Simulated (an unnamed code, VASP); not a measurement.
# TiSi2: VASP beside the unnamed code, part 2 of 2

Aim: how closely do two programs agree when they are given the same cell, functional and k mesh? Of the first pair: The structure shown is the start of the unnamed-code relaxation below; VASP solves that cell, so the two are compared at the walk's first step.

VASP 6.6.1 and the unnamed code.

So far. Step 3 (VASP: single point, LDA, start cell, pair 1): The run ends at a pressure of -5.42 GPa, with forces up to 0.061 eV/Å.

### Step 6. VASP: single point, LDA, cell relaxed in part, pair 2

Level of this step: LDA; plane waves and PAW (Si, Ti_sv) (VASP).

The same cell, functional (in two slightly different forms), mesh and smearing now go to VASP, with its own data sets.

File INCAR:

```
SYSTEM = TiSi2
PREC = Accurate
ENCUT = 500
EDIFF = 1E-06
NELM = 120
ISMEAR = 1
SIGMA = 0.2
LREAL = .FALSE.
ALGO = Normal
GGA = CA
NBANDS = 26
LASPH = .TRUE.
LORBIT = 11
LWAVE = .FALSE.
LCHARG = .FALSE.
ISIF = 2
GGA_COMPAT = .FALSE.
KPAR = 2
```

File POSCAR:

```
TiSi2
1.0
    1.7616638301     -6.7591922545      0.0000000000
    1.7616638301      6.7591922545      0.0000000000
    0.0000000000      0.0000000000      3.5640314949
Si Ti
4 2
Direct
    0.5588643565      0.4411356435      0.7500000000
    0.4411356435      0.5588643565      0.2500000000
    0.2497343698      0.7502656302      0.7500000000
    0.7502656302      0.2497343698      0.2500000000
    0.8966630858      0.1033369142      0.7500000000
    0.1033369142      0.8966630858      0.2500000000
```

File KPOINTS:

```
Automatic mesh
0
Gamma
12 12 12
0 0 0
```

PAW data sets: Si and Ti_sv (LDA family, release 64).

The run is started by

```
> mpirun -np 2 vasp_std
```

Numbers of over 12 decimals in the logs are rounded to 6 here.

What it wrote:

```text
[... set-up lines as in an earlier step ...]
 entering main loop
       N       E                     dE             d eps       ncg     rms          rms(c)
DAV:   1     0.376149916143E+03    0.37615E+03   -0.18877E+04 15652   0.158E+03
DAV:   2    -0.830847126408E+00   -0.37698E+03   -0.37069E+03 15702   0.455E+02
DAV:   3    -0.453764149520E+02   -0.44546E+02   -0.43900E+02 27142   0.128E+02
DAV:   4    -0.486203766712E+02   -0.32440E+01   -0.32281E+01 21806   0.321E+01
[...]
DAV:  12    -0.449574346375E+02    0.60613E-05   -0.23758E-04 21866   0.112E-01    0.118E-02
DAV:  13    -0.449574321712E+02    0.24663E-05   -0.13985E-05 20984   0.318E-02    0.306E-03
DAV:  14    -0.449574321719E+02   -0.64983E-09   -0.25084E-06 16034   0.116E-02
   1 F= -.44957432E+02 E0= -.44957515E+02  d E =0.249632E-03
```

Hardware: 2 MPI ranks of Intel Xeon 6975P-C (Granite Rapids), shared host.

OUTCAR, selected parts (step 6):

```text
  Total       -2.6362544     -2.6588781     -2.6310316      0.0000000     -0.0000000      0.0000000
  in kB      -49.7632273    -50.1902834    -49.6646396      0.0000000     -0.0000000      0.0000000
  external PRESSURE =     -49.8727168 kB  Pullay stress =       0.0000000 kB

 POSITION                                       TOTAL-FORCE (eV/Angst)
 -----------------------------------------------------------------------------------
      1.76166     -0.79575      2.67302         0.000000      0.004454     -0.000000
      1.76166      0.79575      0.89101         0.000000     -0.004454     -0.000000
      1.76166      3.38319      2.67302         0.000000      0.000041     -0.000000
      1.76166     -3.38319      0.89101         0.000000     -0.000041     -0.000000
      1.76166     -5.36224      2.67302         0.000000     -0.002523      0.000000
      1.76166      5.36224      0.89101         0.000000      0.002523     -0.000000
 -----------------------------------------------------------------------------------
    total drift:                               -0.000000     -0.000000     -0.000000

  FREE ENERGIE OF THE ION-ELECTRON SYSTEM (eV)
  ---------------------------------------------------
  free  energy   TOTEN  =       -44.9574321719 eV

  energy  without entropy=      -44.9576818036  energy(sigma->0) =      -44.95751538

[... 1 part as in an earlier step ...]

[... 2 further parts left out ...]
[key lines of the parts left out:]
E-fermi :  10.4395
```

The run ends at a pressure of -4.99 GPa, with forces up to 0.0045 eV/Å.

### Step 7. Side by side

What differs besides the data sets and the points named for the pairs above, as far as they apply: the cutoff is 420 eV in the unnamed code and 500 eV in VASP; the unnamed code's pressure holds a Pulay correction, VASP's none. Total energies have different zeros and are not compared.

Both answers:

```
      quantity  unnamed  VASP  difference
pressure (GPa)   -5.18  -4.99       -0.19
```

The largest component of a force difference here is 4 meV/Å.

### Step 8. The unnamed code: relaxation, LDA

This run makes the geometry at which the two programs are then compared. The cell compared in this pair holds 86.51 Å³, against 84.88 Å³ for the pair before.

The structure compared here is the end of the unnamed-code relaxation.

File input.yaml:

```yaml
crystal:
  lattice:
    - [1.7728849214, -6.8022455952, 0.0]
    - [1.7728849214, 6.8022455952, 0.0]
    - [0.0, 0.0, 3.5867329445]
  atoms:
    - { symbol: Si, position: [0.5588643565, 0.4411356435, 0.75] }
    - { symbol: Si, position: [0.4411356435, 0.5588643565, 0.25] }
    - { symbol: Si, position: [0.2497343698, 0.7502656302, 0.75] }
    - { symbol: Si, position: [0.7502656302, 0.2497343698, 0.25] }
    - { symbol: Ti, position: [0.8966630858, 0.1033369142, 0.75] }
    - { symbol: Ti, position: [0.1033369142, 0.8966630858, 0.25] }
kpoints:
  mp_grid: { grid: [12, 12, 12] }
hamiltonian:
  xc: lda
  pseudopotentials: { kind: paw, paw: { folder: soft_1 }, xc_functional: pbe }
scf:
  occupations: { method: methfessel_paxton, width: 0.2 }
output:
  forces: true
  stress: true
  eigenvalues: true
relax:
  adjacent_minimum: "off"
  f_tol: 0.001
  max_steps: 60
  cell: { stress_tol: 0.01, fix: [volume] }
```

The run is started by

```
> dft run input.yaml --threads 4 --pin off --max-ram 16384MiB --backend cpu --events-out ev --progress --plain --runs-dir out
```

What it wrote:

```text
[...]
Crystal: 6 atoms, lattice volume = 86.509 Å³
Basis set: ecut = 420 eV, 1693 PW (Γ)
Bands: 26, of which v1, the nominal top of the filled ones, is band 20 counted from 1 (19 counted from 0)
Symmetry: 8 space group operations
[...]
k-points: 301 of 1728
[...]
cell:  # Å, volume = 86.5091 Å³
    - [1.770879, -6.823880, 0.0]
    - [1.770879, 6.823880, 0.0]
    - [0.0, 0.0, 3.579411]
  atoms:
    - { symbol: Si, position: [0.558406, 0.441594, 0.75] }
    - { symbol: Si, position: [0.441594, 0.558406, 0.250000] }
    - { symbol: Si, position: [0.249799, 0.750201, 0.75] }
    - { symbol: Si, position: [0.750201, 0.249799, 0.250000] }
    - { symbol: Ti, position: [0.896227, 0.103773, 0.75] }
    - { symbol: Ti, position: [0.103773, 0.896227, 0.250000] }
[key lines of the parts left out:]
SCF converged after 4 iterations
Free energy (F): -7339.174818 eV
Fermi energy:    12.383505 eV
P = ⅓ Tr σ = -7.3818 GPa (-73.818 kbar)
```

Wall time 73 s (4 threads of Intel Xeon Platinum 8259CL at 2.50GHz (Skylake/Cascade Lake), shared host); peak memory 0.87 GiB.

### Step 9. VASP: single point, LDA, cell relaxed in part, pair 3

The same cell, functional (in two slightly different forms), mesh and smearing now go to VASP, with its own data sets.

INCAR is that of step 6.

File POSCAR:

```
TiSi2
1.0
    1.7708790844     -6.8238797552      0.0000000000
    1.7708790844      6.8238797552      0.0000000000
    0.0000000000      0.0000000000      3.5794114434
Si Ti
4 2
Direct
    0.5584058488      0.4415941512      0.7500000000
    0.4415941512      0.5584058488      0.2500000000
    0.2497994336      0.7502005664      0.7500000000
    0.7502005664      0.2497994336      0.2500000000
    0.8962268939      0.1037731061      0.7500000000
    0.1037731061      0.8962268939      0.2500000000
```

KPOINTS is that of step 6.

The run is started by

```
> mpirun -np 2 vasp_std
```

What it wrote:

```text
[... set-up lines as in an earlier step ...]
 entering main loop
       N       E                     dE             d eps       ncg     rms          rms(c)
DAV:   1     0.375222720623E+03    0.37522E+03   -0.18827E+04 15660   0.157E+03
DAV:   2    -0.107173666167E+01   -0.37629E+03   -0.37001E+03 15678   0.453E+02
DAV:   3    -0.453985650769E+02   -0.44327E+02   -0.43656E+02 27056   0.127E+02
DAV:   4    -0.486681221231E+02   -0.32696E+01   -0.32540E+01 21840   0.320E+01
[...]
DAV:  12    -0.448955596432E+02    0.44519E-05   -0.27927E-04 21932   0.118E-01    0.150E-02
DAV:  13    -0.448955551147E+02    0.45285E-05   -0.22548E-05 21262   0.380E-02    0.313E-03
DAV:  14    -0.448955550839E+02    0.30891E-07   -0.30497E-06 16926   0.123E-02
   1 F= -.44895555E+02 E0= -.44895793E+02  d E =0.712727E-03
```

OUTCAR, selected parts (step 9):

```text
  Total       -3.8846514     -3.9047395     -3.8783445      0.0000000     -0.0000000      0.0000000
  in kB      -71.9450201    -72.3170586    -71.8282145      0.0000000     -0.0000000      0.0000000
  external PRESSURE =     -72.0300977 kB  Pullay stress =       0.0000000 kB

 POSITION                                       TOTAL-FORCE (eV/Angst)
 -----------------------------------------------------------------------------------
      1.77088     -0.79711      2.68456         0.000000      0.004735     -0.000000
      1.77088      0.79711      0.89485         0.000000     -0.004735     -0.000000
      1.77088      3.41468      2.68456         0.000000      0.000332     -0.000000
      1.77088     -3.41468      0.89485         0.000000     -0.000332     -0.000000
      1.77088     -5.40761      2.68456         0.000000     -0.003259      0.000000
      1.77088      5.40761      0.89485         0.000000      0.003259     -0.000000
 -----------------------------------------------------------------------------------
    total drift:                                0.000000     -0.000000     -0.000000

  FREE ENERGIE OF THE ION-ELECTRON SYSTEM (eV)
  ---------------------------------------------------
  free  energy   TOTEN  =       -44.8955550839 eV

  energy  without entropy=      -44.8962678106  energy(sigma->0) =      -44.89579266

[... 1 part as in an earlier step ...]

[... 2 further parts left out ...]
[key lines of the parts left out:]
E-fermi :  10.1926
```

The run ends at a pressure of -7.20 GPa, with forces up to 0.0047 eV/Å.

### Step 10. Comparison

Both answers:

```
      quantity  unnamed  VASP  difference
pressure (GPa)   -7.38  -7.20       -0.18
```

The largest component of a force difference here is 5 meV/Å.

### Step 11. Outcome

| Property | Result |
| --- | --- |
| r.m.s. force difference (single point, LDA, start cell, pair 1) | 1.7 meV/Å |
| difference in pressure (single point, LDA, cell relaxed in part, pair 2) | -0.19 GPa |
| difference in pressure (single point, LDA, cell relaxed in part, pair 3) | -0.18 GPa |

The difference in pressure is -0.19 GPa (single point, LDA, cell relaxed in part, pair 2), within the 1 GPa picked in this series as the mark of a large difference. 1 further pair of this series is not shown here. Such differences can come from data sets, numerical settings and the points named under the comparisons, not from the functional's error against experiment.

[Lines on the potential files, build, host, timing and source positions are cut from VASP's logs without a mark.]

[Logs are printed without paths, hosts, clocks, repeated set-up lines and the standing remarks that a program may print on its own settings, such as how far it seeks lower states.]

[Hosts, paths, dates, database ids (printed as entryN), source tags and the programs' standing remarks are cut or masked in the printed files.]

[VASP runs that did not converge can be left out without a line of their own.]
